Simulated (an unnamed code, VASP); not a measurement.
# TaC in two plane-wave programs, part 2 of 2

One calculation is typed for both programs; each brings its own data sets. How far apart do they land? The structure shown is the end of the unnamed-code relaxation below.

VASP 6.6.1 and the unnamed code.

So far. Step 3 (VASP: single point, PBEsol, pair 1): The run ends at a pressure of 30.68 GPa.

### 6. VASP: single point, PBEsol, pair 2

Level of this step: PBEsol; plane waves and PAW (C, Ta_pv) (VASP).

The same cell, functional, mesh and smearing now go to VASP, with its own data sets.

Input file INCAR:

```
SYSTEM = TaC
PREC = Accurate
ENCUT = 600
EDIFF = 1E-06
NELM = 120
ISMEAR = 1
SIGMA = 0.2
LREAL = .FALSE.
ALGO = Normal
GGA = PS
NBANDS = 13
LASPH = .TRUE.
LORBIT = 11
LWAVE = .FALSE.
LCHARG = .FALSE.
ISIF = 2
GGA_COMPAT = .FALSE.
KPAR = 2
```

Input file POSCAR:

```
TaC
1.0
    0.0000000000      2.1531685692      2.2401530737
    2.1531685692      0.0000000000      2.2401530737
    2.1531685692      2.1531685692      0.0000000000
C Ta
1 1
Direct
    0.5000000000      0.5000000000      0.5000000000
    0.0000000000      0.0000000000      0.0000000000
```

Input file KPOINTS:

```
Automatic mesh
0
Gamma
16 16 16
0 0 0
```

PAW data sets: C and Ta_pv (PBE family, release 64).

The run is started by

```console
mpirun -np 2 vasp_std
```

Numbers of over 12 decimals in the logs are rounded to 6 here.

The log of the run:

```text
[banner, memory and clock lines left out]
running    2 mpi-ranks, on    1 nodes
[...]
[... a notice as in an earlier step ...]

 LDA part: xc-table for (Slater+PW92), standard interpolation
 POSCAR, INCAR and KPOINTS ok, starting setup
[...]
entering main loop
       N       E                     dE             d eps       ncg     rms          rms(c)
DAV:   1     0.879266437922E+02    0.87927E+02   -0.87298E+03  9074   0.127E+03
DAV:   2    -0.236729860723E+02   -0.11160E+03   -0.10655E+03 10842   0.322E+02
DAV:   3    -0.266340156985E+02   -0.29610E+01   -0.29277E+01 11112   0.466E+01
DAV:   4    -0.266544941880E+02   -0.20478E-01   -0.20461E-01 10034   0.414E+00
[...]
DAV:  10    -0.233966337976E+02    0.36742E-04   -0.67566E-04 11147   0.319E-01    0.550E-02
DAV:  11    -0.233966126543E+02    0.21143E-04   -0.48909E-05 10819   0.759E-02    0.854E-03
DAV:  12    -0.233966123628E+02    0.29155E-06   -0.36514E-06 10262   0.187E-02
   1 F= -.23396612E+02 E0= -.23396341E+02  d E =-.813836E-03
```

OUTCAR, selected parts (step 6):

```text
  Total        4.2606756      4.2606756      0.1129484      0.0000000      0.0000000     -0.0000000
  in kB      328.6436889    328.6436889      8.7121812      0.0000000      0.0000000     -0.0000000
  external PRESSURE =     221.9998530 kB  Pullay stress =       0.0000000 kB

 POSITION                                       TOTAL-FORCE (eV/Angst)
 -----------------------------------------------------------------------------------
      2.15317      2.15317      2.24015         0.000000     -0.000000      0.000000
      0.00000      0.00000      0.00000        -0.000000      0.000000     -0.000000
 -----------------------------------------------------------------------------------
    total drift:                                0.000000      0.000000      0.000000

  FREE ENERGIE OF THE ION-ELECTRON SYSTEM (eV)
  ---------------------------------------------------
  free  energy   TOTEN  =       -23.3966123628 eV

  energy  without entropy=      -23.3957985264  energy(sigma->0) =      -23.39634108

[... 1 part as in an earlier step ...]

[... 2 further parts left out ...]
[key lines of the parts left out:]
E-fermi :   8.8793
```

The run ends at a pressure of 22.20 GPa.

### 7. Comparison

What differs besides the data sets and the points named for the pairs above, as far as they apply: the data sets hold 17 valence electrons in the unnamed code (on its PAW soft_1 files) and 15 in VASP. Total energies have different zeros and are not compared.

Compared:

| quantity | unnamed code | VASP | difference |
| --- | --- | --- | --- |
| pressure (GPa) | 21.19 | 22.20 | -1.01 |

### 8. The unnamed code: relaxation, PBEsol

This run makes the geometry at which the two programs are then compared. The cell compared in this pair holds 21.12 Å³, against 20.77 Å³ for the pair before.

The structure compared here is the end of the unnamed-code relaxation.

Input file input.yaml:

```yaml
crystal:
  lattice:
    - [0.0, 2.1753661833, 2.2252924453]
    - [2.1753661833, 0.0, 2.2252924453]
    - [2.1753661833, 2.1753661833, 0.0]
  atoms:
    - { symbol: C, position: [0.5, 0.5, 0.5] }
    - { symbol: Ta, position: [0.0, 0.0, 0.0] }
  conventional_axes: [[-1, 1, 1], [1, -1, 1], [1, 1, -1]]
kpoints:
  mp_grid: { grid: [16, 16, 16] }
hamiltonian:
  xc: pbesol
  pseudopotentials: { kind: paw, paw: { folder: soft_1 }, xc_functional: pbe }
scf:
  occupations: { method: methfessel_paxton, width: 0.2 }
output:
  forces: true
  stress: true
  eigenvalues: true
relax:
  adjacent_minimum: "off"
  f_tol: 0.001
  max_steps: 60
  cell: { stress_tol: 0.01, fix: [a, b, gamma] }
```

The run is started by

```console
dft run input.yaml --threads 4 --pin off --max-ram 10240MiB --backend cpu --events-out ev --progress --plain --runs-dir out
```

The log of the run:

```text
[...]
Crystal: 2 atoms, lattice volume = 21.061 Å³
Basis set: ecut = 420 eV, 411 PW (Γ), exchange–correlation on 48×48×48 points (8 copies of the dense FFT grid, shifted against one another)
Bands: 13, of which v1, the nominal top of the filled ones, is band 9 counted from 1 (8 counted from 0)
Symmetry: 16 space group operations
[...]
k-points: 349 of 4096
[...]
k-point 348: bands = [... 5 lower, 15.9355, 15.9380, 19.1303, 19.1303, 23.5596, 25.1631, 25.1631, 27.9384]
--- Relaxed structure (4 steps of the walk, 4 accepted, 1 SCFs on fresh bases) ---
[...]
cell:  # Å, volume = 21.1217 Å³
    - [0.0, 2.1753661833, 2.231689]
    - [2.1753661833, 0.0, 2.231689]
    - [2.1753661833, 2.1753661833, 0.0]
  atoms:
    - { symbol: C, position: [0.500000, 0.500000, 0.500000] }
    - { symbol: Ta, position: [0, 0, 0] }
[key lines of the parts left out:]
SCF converged after 4 iterations
Free energy (F): -10055.409637 eV
Fermi energy:    20.744364 eV
P = ⅓ Tr σ = 13.5317 GPa (135.317 kbar)
```

It took 8 s on 4 threads of Arm Neoverse V1, shared host; peak memory 0.41 GiB.

### 9. VASP: single point, PBEsol, pair 3

The same cell, functional, mesh and smearing now go to VASP, with its own data sets.

INCAR is that of step 6.

Input file POSCAR:

```
TaC
1.0
    0.0000000000      2.1753661833      2.2316894434
    2.1753661833      0.0000000000      2.2316894434
    2.1753661833      2.1753661833      0.0000000000
C Ta
1 1
Direct
    0.5000000000      0.5000000000      0.5000000000
    0.0000000000      0.0000000000      0.0000000000
```

KPOINTS is that of step 6.

The run is started by

```console
mpirun -np 2 vasp_std
```

The log of the run:

```text
[... set-up lines as in an earlier step ...]
 entering main loop
       N       E                     dE             d eps       ncg     rms          rms(c)
DAV:   1     0.881230275558E+02    0.88123E+02   -0.87361E+03  9082   0.127E+03
DAV:   2    -0.236858248807E+02   -0.11181E+03   -0.10683E+03 11017   0.322E+02
DAV:   3    -0.266982673432E+02   -0.30124E+01   -0.29870E+01 10960   0.470E+01
DAV:   4    -0.267186016863E+02   -0.20334E-01   -0.20299E-01 10189   0.418E+00
[...]
DAV:  10    -0.234689192511E+02    0.38261E-04   -0.66999E-04 11209   0.317E-01    0.456E-02
DAV:  11    -0.234688947761E+02    0.24475E-04   -0.52234E-05 10802   0.762E-02    0.851E-03
DAV:  12    -0.234688946119E+02    0.16423E-06   -0.47326E-06 10534   0.204E-02
   1 F= -.23468895E+02 E0= -.23469235E+02  d E =0.102053E-02
```

OUTCAR, selected parts (step 9):

```text
  Total        2.8027428      2.8027428      0.1113763      0.0000000      0.0000000     -0.0000000
  in kB      212.6010132    212.6010132      8.4484095      0.0000000      0.0000000     -0.0000000
  external PRESSURE =     144.5501453 kB  Pullay stress =       0.0000000 kB

 POSITION                                       TOTAL-FORCE (eV/Angst)
 -----------------------------------------------------------------------------------
      2.17537      2.17537      2.23169         0.000000     -0.000000      0.000000
      0.00000      0.00000      0.00000        -0.000000      0.000000      0.000000
 -----------------------------------------------------------------------------------
    total drift:                                0.000000      0.000000      0.000000

  FREE ENERGIE OF THE ION-ELECTRON SYSTEM (eV)
  ---------------------------------------------------
  free  energy   TOTEN  =       -23.4688946119 eV

  energy  without entropy=      -23.4699151395  energy(sigma->0) =      -23.46923479

[... 1 part as in an earlier step ...]

[... 2 further parts left out ...]
[key lines of the parts left out:]
E-fermi :   8.6989
```

The run ends at a pressure of 14.46 GPa.

### 10. Differences

What differs besides the data sets and the points named for the pairs above, as far as they apply: the data sets hold 17 valence electrons in the unnamed code (on its PAW soft_1 files) and 15 in VASP. Total energies have different zeros and are not compared.

The two programs side by side:

| quantity | unnamed code | VASP | difference |
| --- | --- | --- | --- |
| pressure (GPa) | 13.53 | 14.46 | -0.92 |

### 11. Results

| Quantity | Value |
| --- | --- |
| difference in pressure (single point, PBEsol, pair 1) | -1.1 GPa |
| difference in pressure (single point, PBEsol, pair 2) | -1.0 GPa |
| difference in pressure (single point, PBEsol, pair 3) | -0.92 GPa |

The difference in pressure is -1.1 GPa (single point, PBEsol, pair 1), beyond the 1 GPa picked in this series as the mark of a large difference. The data sets hold unlike numbers of valence electrons (17 in the unnamed code and 15 in VASP), so part of the differences may come from the potentials. 4 further pairs of this series are not shown here. Such differences can come from data sets, numerical settings and the points named under the comparisons, not from the functional's error against experiment.

[Lines on the potential files, build, host, timing and source positions are cut from VASP's logs without a mark.]

[Logs are printed without paths, hosts, clocks, repeated set-up lines and the standing remarks that a program may print on its own settings, such as how far it seeks lower states.]

[Hosts, paths, dates, database ids (printed as entryN), source tags and the programs' standing remarks are cut or masked in the printed files.]

[VASP runs that did not converge can be left out without a line of their own.]
